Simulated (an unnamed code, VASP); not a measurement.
**As2S3 (Orpiment): VASP beside the unnamed code**

One calculation is typed for both programs; each brings its own data sets. How far apart do they land? Of the first pair: The cell is taken from a series of runs on this material, whose earlier steps may have relaxed, scaled, displaced or heated it; both programs get it as it stands.

Program: the unnamed code. Level of theory: plane waves, with VASP 6.6.1 beside it; LDA. Results are calculated unless marked as measured.

## 1. Set-up

Symmetry: P2_1/c, No. 14, monoclinic system. Conventional cell: a = 3.930 Å, b = 9.188 Å, c = 12.083 Å, α = 90.00°, β = 108.46°, γ = 90.00°. Nearest to As lie 3 S at 2.28 to 2.32 Å. As has 3 S at 2.25 to 2.32 Å nearest. S has 2 As at 2.25 to 2.28 Å nearest. Nearest to S lie 2 As at 2.28 to 2.32 Å. S has 2 As at 2.32 Å nearest. Farther neighbours and most contacts between anions are not listed.

## 2. The unnamed code: relaxation of cell and atoms, LDA

The unnamed code runs on its default PAW (the set named soft_2) files.

The relaxed volume is the usual yardstick between codes: in a stiff, nearly cubic crystal its relative difference is about their pressure difference at one cell divided by the bulk modulus.

input.yaml reads:

```yaml
crystal:
  lattice:
    - [3.9299438155, 0.0, -0.0038484266]
    - [0.0, 9.1882665018, 0.0]
    - [-3.8145675933, 0.0, 11.4647724708]
  atoms:
    - { symbol: As, position: [0.3820994469, 0.1890585012, 0.260762911] }
    - { symbol: As, position: [0.6179005531, 0.6890585012, 0.239237089] }
    - { symbol: As, position: [0.6179005531, 0.8109414988, 0.739237089] }
    - { symbol: As, position: [0.3820994469, 0.3109414988, 0.760762911] }
    - { symbol: As, position: [0.109698086, 0.3249780537, 0.4872243207] }
    - { symbol: As, position: [0.890301914, 0.8249780537, 0.0127756793] }
    - { symbol: As, position: [0.890301914, 0.6750219463, 0.5127756793] }
    - { symbol: As, position: [0.109698086, 0.1750219463, 0.9872243207] }
    - { symbol: S, position: [0.8978607235, 0.1136568175, 0.3982366315] }
    - { symbol: S, position: [0.1021392765, 0.6136568175, 0.1017633685] }
    - { symbol: S, position: [0.1021392765, 0.8863431825, 0.6017633685] }
    - { symbol: S, position: [0.8978607235, 0.3863431825, 0.8982366315] }
    - { symbol: S, position: [0.3431958374, 0.4080721306, 0.3450718755] }
    - { symbol: S, position: [0.6568041626, 0.9080721306, 0.1549281245] }
    - { symbol: S, position: [0.6568041626, 0.5919278694, 0.6549281245] }
    - { symbol: S, position: [0.3431958374, 0.0919278694, 0.8450718755] }
    - { symbol: S, position: [0.5798676018, 0.2977998198, 0.1192274557] }
    - { symbol: S, position: [0.4201323982, 0.7977998198, 0.3807725443] }
    - { symbol: S, position: [0.4201323982, 0.7022001802, 0.8807725443] }
    - { symbol: S, position: [0.5798676018, 0.2022001802, 0.6192274557] }
kpoints:
  mp_grid: { grid: [8, 4, 2] }
hamiltonian:
  xc: lda
scf:
  occupations: { method: gaussian, width: 0.02 }
output:
  forces: true
  stress: true
  eigenvalues: true
relax:
  adjacent_minimum: "off"
  f_tol: 0.005
  max_steps: 80
  cell: { stress_tol: 0.05 }
```

The run is started by

```bash
$ dft run input.yaml --threads 16 --pin off --max-ram 61440MiB --backend cuda --events-out ev --progress --plain --runs-dir out --max-vram 78GiB
```

Numbers of over 12 decimals in the logs are rounded to 6 here.

The program printed:

```text
Engine: dft, aarch64-unknown-linux-gnu
Pseudopotentials: kind: paw
Pseudopotential: As, paw, valence charge 15, recommended cutoff 420 eV (normal), As.paw
Pseudopotential: S, paw, valence charge 6, recommended cutoff 420 eV (normal), S.paw
Functional definition: SPW92
  exchange = slater_x
  correlation = pw_c
device memory: the entry about to start is reckoned to put 11.7 GiB on a device that reports 156.2 GiB free (of which the cap on the GPU budget leaves the run 78.0 GiB)
GPU FFT provider: cuFFT
GPU libraries: cuBLAS 13.8.1, cuFFT 12.4.0, cuSOLVER 12.3.2
GPU matrix products: emulated (plane waves: as basis.precision tells), large ones in fixed point in workspaces of 1.00 GiB
Crystal: 20 atoms, lattice volume = 413.851 Å³
Basis set: ecut = 420 eV, 8127 PW (Γ)
[...]
k-points: 30 of 64
[...]
- { symbol: S, position: [0.6568041626, 0.9080721306, 0.1549281245] }
    - { symbol: S, position: [0.6568041626, 0.5919278694, 0.6549281245] }
    - { symbol: S, position: [0.343196, 0.0919278694, 0.8450718755] }
    - { symbol: S, position: [0.5798676018, 0.2977998198, 0.119227] }
    - { symbol: S, position: [0.420132, 0.7977998198, 0.3807725443] }
    - { symbol: S, position: [0.420132, 0.702200, 0.8807725443] }
    - { symbol: S, position: [0.5798676018, 0.2022001802, 0.619227] }
```

The job ended after 3.5 s (1 × NVIDIA GB200 (shared by up to 2 runs) with 16 threads of Arm Neoverse V2, shared host; peak memory 1.1 GiB).

## 3. VASP: relaxation of cell and atoms, LDA

The same cell, functional (in two slightly different forms), mesh and smearing now go to VASP, with its own data sets.

Lines of VASP's logs that name or quote its potential files are left out.

INCAR reads:

```
SYSTEM = As2S3
PREC = Accurate
ENCUT = 500
EDIFF = 1E-07
NELM = 120
ISMEAR = 0
SIGMA = 0.02
LREAL = .FALSE.
ALGO = Normal
GGA = CA
NBANDS = 76
LORBIT = 11
LWAVE = .FALSE.
LCHARG = .FALSE.
ISIF = 3
IBRION = 2
NSW = 80
EDIFFG = -0.005
LASPH = .TRUE.
GGA_COMPAT = .FALSE.
NELMIN = 4
EFERMI = MIDGAP
KPAR = 4
```

POSCAR reads:

```
As2S3
1.0
    3.9299438155      0.0000000000     -0.0038484266
    0.0000000000      9.1882665018      0.0000000000
   -3.8145675933      0.0000000000     11.4647724708
As S
8 12
Direct
    0.3820994469      0.1890585012      0.2607629110
    0.6179005531      0.6890585012      0.2392370890
    0.6179005531      0.8109414988      0.7392370890
    0.3820994469      0.3109414988      0.7607629110
    0.1096980860      0.3249780537      0.4872243207
    0.8903019140      0.8249780537      0.0127756793
    0.8903019140      0.6750219463      0.5127756793
    0.1096980860      0.1750219463      0.9872243207
    0.8978607235      0.1136568175      0.3982366315
    0.1021392765      0.6136568175      0.1017633685
    0.1021392765      0.8863431825      0.6017633685
    0.8978607235      0.3863431825      0.8982366315
    0.3431958374      0.4080721306      0.3450718755
    0.6568041626      0.9080721306      0.1549281245
    0.6568041626      0.5919278694      0.6549281245
    0.3431958374      0.0919278694      0.8450718755
    0.5798676018      0.2977998198      0.1192274557
    0.4201323982      0.7977998198      0.3807725443
    0.4201323982      0.7022001802      0.8807725443
    0.5798676018      0.2022001802      0.6192274557
```

KPOINTS reads:

```
Automatic mesh
0
Gamma
8 4 2
0 0 0
```

Potentials, in the order of the species: As and S (LDA family, release 64).

The run is started by

```bash
$ mpirun -np 4 vasp_std
```

The program printed:

```text
[banner, memory and clock lines left out]
running    4 mpi-ranks, on    1 nodes
 distrk:  each k-point on    1 cores,    4 groups
 distr:  one band on    1 cores,    1 groups

 POSCAR found type information on POSCAR AsS
 POSCAR found :  2 types and      20 ions
|                                                                             |
|               ----> ADVICE to this user running VASP <----                  |
|                                                                             |
|     You have a (more or less) 'large supercell' and for larger cells it     |
|     might be more efficient to use real-space projection operators.         |
|     Therefore, try LREAL= Auto in the INCAR file.                           |
|     Mind: For very accurate calculation, you might also keep the            |
|     reciprocal projection scheme (i.e. LREAL=.FALSE.).                      |
|                                                                             |

 LDA part: xc-table for (Slater(with rela. corr.)+CA(PZ))
 , standard interpolation
 POSCAR, INCAR and KPOINTS ok, starting setup
 FFT: planning ... GRIDC
 FFT: planning ... GRID_SOFT
 FFT: planning ... GRID
 WAVECAR not read
 entering main loop
       N       E                     dE             d eps       ncg     rms          rms(c)
DAV:   1     0.554819704613E+03    0.55482E+03   -0.46109E+04  4560   0.124E+03
DAV:   2    -0.487735380578E+02   -0.60359E+03   -0.57345E+03  5660   0.213E+02
DAV:   3    -0.102549123769E+03   -0.53776E+02   -0.52636E+02  5488   0.652E+01
DAV:   4    -0.104114235188E+03   -0.15651E+01   -0.15488E+01  5992   0.117E+01
DAV:   5    -0.104159274682E+03   -0.45039E-01   -0.44936E-01  5720   0.201E+00    0.263E+01
DAV:   6    -0.101914591576E+03    0.22447E+01   -0.38387E+00  5272   0.602E+00    0.178E+01
DAV:   7    -0.101774783361E+03    0.13981E+00   -0.19238E+00  5448   0.352E+00    0.231E+00
DAV:   8    -0.101743467032E+03    0.31316E-01   -0.12958E-01  5596   0.115E+00    0.113E+00
DAV:   9    -0.101741065773E+03    0.24013E-02   -0.27238E-02  5480   0.474E-01    0.354E-01
DAV:  10    -0.101740549897E+03    0.51588E-03   -0.28353E-03  5780   0.169E-01    0.151E-01
DAV:  11    -0.101740473071E+03    0.76825E-04   -0.50758E-04  5536   0.740E-02    0.586E-02
DAV:  12    -0.101740469554E+03    0.35175E-05   -0.76792E-05  5588   0.297E-02    0.428E-02
DAV:  13    -0.101740469291E+03    0.26271E-06   -0.10303E-05  5584   0.102E-02    0.201E-02
DAV:  14    -0.101740468018E+03    0.12731E-05   -0.40354E-06  5432   0.643E-03    0.718E-03
DAV:  15    -0.101740468080E+03   -0.62151E-07   -0.77523E-07  5352   0.231E-03
   1 F= -.10174047E+03 E0= -.10174047E+03  d E =-.101740E+03
[... from here on, the cycles between the ionic steps are left out ...]
   2 F= -.10174056E+03 E0= -.10174056E+03  d E =-.967381E-04
   3 F= -.10174098E+03 E0= -.10174098E+03  d E =-.514509E-03
   4 F= -.10174110E+03 E0= -.10174110E+03  d E =-.117603E-03
   5 F= -.10174120E+03 E0= -.10174120E+03  d E =-.220919E-03
   6 F= -.10174128E+03 E0= -.10174128E+03  d E =-.787730E-04
   7 F= -.10174130E+03 E0= -.10174130E+03  d E =-.921268E-04
   8 F= -.10174133E+03 E0= -.10174133E+03  d E =-.313099E-04
 trial-energy change:   -0.000031  1 .order   -0.000031   -0.000040   -0.000022
 step:   2.2672(harm=  2.2672)  dis= 0.00069  next Energy=  -101.741340 (dE=-0.447E-04)
 bond charge predicted
       N       E                     dE             d eps       ncg     rms          rms(c)
DAV:   1    -0.101741357570E+03   -0.30625E-04   -0.46415E-03  4600   0.181E-01    0.536E-02
DAV:   2    -0.101741350450E+03    0.71206E-05   -0.25769E-04  5560   0.490E-02    0.185E-02
DAV:   3    -0.101741341533E+03    0.89168E-05   -0.11528E-05  5868   0.110E-02    0.112E-02
DAV:   4    -0.101741338189E+03    0.33437E-05   -0.81792E-06  5392   0.814E-03    0.445E-03
DAV:   5    -0.101741338191E+03   -0.18645E-08   -0.11766E-06  5624   0.338E-03    0.300E-03
DAV:   6    -0.101741338183E+03    0.80299E-08   -0.77439E-08  3112   0.865E-04
   9 F= -.10174134E+03 E0= -.10174134E+03  d E =-.425471E-04
 curvature:  -1.86 expect dE=-0.303E-04 dE for cont linesearch -0.114E-06
 trial: gam= 0.41915 g(F)=  0.135E-04 g(S)=  0.280E-05 ort =-0.199E-05 (trialstep = 0.126E+01)
 search vector abs. value=  0.260E-04
 reached required accuracy - stopping structural energy minimisation
```

OUTCAR, selected parts (step 3):

```text
ion  position               nearest neighbor table
   1  0.382  0.189  0.261-  13 2.28   9 2.28  17 2.32
   2  0.618  0.689  0.239-  14 2.28  10 2.28  18 2.32
   3  0.618  0.811  0.739-  15 2.28  11 2.28  19 2.32
   4  0.382  0.311  0.761-  16 2.28  12 2.28  20 2.32
   5  0.110  0.325  0.487-   9 2.25  20 2.32  13 2.32
   6  0.890  0.825  0.013-  10 2.25  19 2.32  14 2.32
   7  0.890  0.675  0.513-  11 2.25  18 2.32  15 2.32
   8  0.110  0.175  0.987-  12 2.25  17 2.32  16 2.32
   9  0.898  0.114  0.398-   5 2.25   1 2.28
  10  0.102  0.614  0.102-   6 2.25   2 2.28
  11  0.102  0.886  0.602-   7 2.25   3 2.28
  12  0.898  0.386  0.898-   8 2.25   4 2.28
  13  0.343  0.408  0.345-   1 2.28   5 2.32
  14  0.657  0.908  0.155-   2 2.28   6 2.32
  15  0.657  0.592  0.655-   3 2.28   7 2.32
  16  0.343  0.092  0.845-   4 2.28   8 2.32
  17  0.580  0.298  0.119-   8 2.32   1 2.32
  18  0.420  0.798  0.381-   7 2.32   2 2.32
  19  0.420  0.702  0.881-   6 2.32   3 2.32
  20  0.580  0.202  0.619-   5 2.32   4 2.32

  LATTYP: Found a simple monoclinic cell.
 ALAT       =     3.9299456998
 B/A-ratio  =     2.3380136021
 C/A-ratio  =     2.9164537240
 COS(beta)  =    -0.0090871992

 Subroutine GETGRP returns: Found  4 space group operations
 (whereof  2 operations were pure point group operations)

The static configuration has the point symmetry S_2 .
 The point group associated with its full space group is C_2h.

 Found     30 irreducible k-points:

   k-points           NKPTS =     30   k-points in BZ     NKDIM =     30   number of bands    NBANDS=     76

   dimension x,y,z NGX =    30 NGY =   70 NGZ =   90
   dimension x,y,z NGXF=    60 NGYF=  140 NGZF=  180

   ENCUT  =  500.0 eV  36.75 Ry    6.06 a.u.   7.17 16.75 22.03*2*pi/ulx,y,z

   NELECT =     112.0000    total number of electrons

 k-points in reciprocal lattice and weights: Automatic mesh
   0.00000000  0.00000000  0.00000000       0.016
   0.12500000  0.00000000  0.00000000       0.031
   0.25000000  0.00000000  0.00000000       0.031
   0.37500000  0.00000000  0.00000000       0.031
   0.50000000  0.00000000  0.00000000       0.016
   0.00000000  0.25000000  0.00000000       0.031
   0.12500000  0.25000000  0.00000000       0.062
   0.25000000  0.25000000  0.00000000       0.062
   0.37500000  0.25000000  0.00000000       0.062
[...]
0.37500000  0.50000000  0.50000000       0.031
   0.50000000  0.50000000  0.50000000       0.016

 average (electrostatic) potential at core
       1 -54.0671       2 -54.0671       3 -54.0671       4 -54.0671       5 -54.1224
       6 -54.1224       7 -54.1224       8 -54.1224       9 -87.4334      10 -87.4334
      11 -87.4334      12 -87.4334      13 -87.5269      14 -87.5269      15 -87.5269
      16 -87.5269      17 -87.3502      18 -87.3502      19 -87.3502      20 -87.3502

 E-fermi :   5.0031

 k-point     1 :       0.0000    0.0000    0.0000
  band No.  band energies     occupation
    ...
     52       3.5350      2.00000
     53       3.5532      2.00000
     54       3.7861      2.00000
     55       3.8739      2.00000
     56       4.1474      2.00000
     57       5.6862      0.00000
     58       6.0337      0.00000
     59       6.1138      0.00000
     60       6.2213      0.00000
     61       6.3587      0.00000
    ...

 k-point     2 :       0.1250    0.0000    0.0000
  band No.  band energies     occupation
    ...
     52       3.6700      2.00000
     53       3.7335      2.00000
     54       3.8149      2.00000
     55       3.8610      2.00000
     56       4.0553      2.00000
     57       5.9182      0.00000
     58       6.0564      0.00000
     59       6.3773      0.00000
     60       6.4833      0.00000
     61       6.5579      0.00000
    ...

 k-point     3 :       0.2500    0.0000    0.0000
  band No.  band energies     occupation
    ...
     52       3.6180      2.00000
     53       3.7403      2.00000
     54       3.8143      2.00000
     55       3.8341      2.00000
     56       4.3146      2.00000
     57       6.0270      0.00000
     58       6.4528      0.00000
     59       6.5199      0.00000
     60       6.6769      0.00000
     61       6.8256      0.00000
    ...

  Total       -0.0170478     -0.0097862     -0.0159259      0.0000000      0.0000000     -0.0161627
  in kB       -0.0661021     -0.0379456     -0.0617520      0.0000000      0.0000000     -0.0626700
  external PRESSURE =      -0.0552666 kB  Pullay stress =       0.0000000 kB

  energy-cutoff  :      500.00
  volume of cell :      413.20
      direct lattice vectors                 reciprocal lattice vectors
     3.923704517  0.000000000 -0.004572993     0.254959879  0.000000000  0.084677311
     0.000000000  9.181990988  0.000000000     0.000000000  0.108908841  0.000000000
    -3.810612531  0.000000000 11.473596649     0.000101618  0.000000000  0.087190378

 POSITION                                       TOTAL-FORCE (eV/Angst)
 -----------------------------------------------------------------------------------
      0.50238      1.73398      2.98806        -0.000398      0.003401      0.000309
      1.51601      6.32497      2.74416         0.000398      0.003401     -0.000309
     -0.38929      7.44801      8.48096         0.000398     -0.003401     -0.000309
     -1.40292      2.85702      8.72486        -0.000398     -0.003401      0.000309
     -1.42881      2.98713      5.59139        -0.000092     -0.003552      0.003077
      3.44721      7.57813      0.14083         0.000092     -0.003552     -0.003077
      1.54190      6.19486      5.87763         0.000092      0.003552     -0.003077
     -3.33411      1.60386     11.32819        -0.000092      0.003552      0.003077
      2.00701      1.04287      4.56530        -0.000245     -0.001709      0.000607
      0.01139      5.63387      1.16692         0.000245     -0.001709     -0.000607
     -1.89392      8.13912      6.90372         0.000245      0.001709     -0.000607
      0.10170      3.54812     10.30210        -0.000245      0.001709      0.000607
      0.03239      3.74925      3.95779         0.001581      0.002302     -0.002291
      1.98601      8.34025      1.77443        -0.001581      0.002302      0.002291
      0.08070      5.43274      7.51123        -0.001581     -0.002302      0.002291
     -1.87291      0.84174      9.69459         0.001581     -0.002302     -0.002291
      1.82369      2.73609      1.36614        -0.002587     -0.003351     -0.001328
      0.19471      7.32709      4.36609         0.002587     -0.003351      0.001328
     -1.71060      6.44590     10.10289         0.002587      0.003351      0.001328
     -0.08162      1.85491      7.10294        -0.002587      0.003351     -0.001328
 -----------------------------------------------------------------------------------
    total drift:                                0.000000     -0.000000      0.000000

  FREE ENERGIE OF THE ION-ELECTRON SYSTEM (eV)
  ---------------------------------------------------
  free  energy   TOTEN  =      -101.7413381829 eV

  energy  without entropy=     -101.7413381829  energy(sigma->0) =     -101.74133818

 reached required accuracy - stopping structural energy minimisation

 total charge
# of ion       s       p       d       tot
------------------------------------------
    1        1.343   1.245   0.092   2.679
    2        1.343   1.245   0.092   2.679
    3        1.343   1.245   0.092   2.679
    4        1.343   1.245   0.092   2.679
    5        1.336   1.257   0.091   2.684
    6        1.336   1.257   0.091   2.684
    7        1.336   1.257   0.091   2.684
    8        1.336   1.257   0.091   2.684
    9        1.378   2.290   0.000   3.668
   10        1.378   2.290   0.000   3.668
   11        1.378   2.290   0.000   3.668
   12        1.378   2.290   0.000   3.668
   13        1.366   2.300   0.000   3.667
   14        1.366   2.300   0.000   3.667
   15        1.366   2.300   0.000   3.667
   16        1.366   2.300   0.000   3.667
   17        1.373   2.278   0.000   3.651
   18        1.373   2.278   0.000   3.651
   19        1.373   2.278   0.000   3.651
   20        1.373   2.278   0.000   3.651
--------------------------------------------------
tot         27.184  37.480   0.732  65.396

[... 3 further parts left out ...]
```

The run keeps the 4 symmetry operations of its start, so it cannot find a distortion of lower symmetry.

## 4. Differences

Known differences besides the potentials themselves: the two LDA forms differ slightly; the data sets hold 192 valence electrons in the unnamed code (on its default PAW (the set named soft_2) files) and 112 in VASP; the cutoff is 420 eV in the unnamed code and 500 eV in VASP; VASP's log shows a relativistic correction to its local exchange, the unnamed code's none. Total energies have different zeros and are not compared.

The two programs side by side:

```csv
quantity,unnamed code,VASP,difference
volume (Å³),413.85,413.20,+0.16 %
"edge a after relaxation, in the typed setting (Å)",3.930,3.924,+0.16 %
"edge b after relaxation, in the typed setting (Å)",9.188,9.182,+0.07 %
"edge c after relaxation, in the typed setting (Å)",12.083,12.090,-0.06 %
```

(Continued in part 2 of 2.)

[Lines on the potential files, build, host, timing and source positions are cut from VASP's logs without a mark.]

[Logs are printed without paths, hosts, clocks, repeated set-up lines and the standing remarks that a program may print on its own settings, such as how far it seeks lower states.]

[Hosts, paths, dates, database ids (printed as entryN), source tags and the programs' standing remarks are cut or masked in the printed files.]

[VASP runs that did not converge can be left out without a line of their own.]
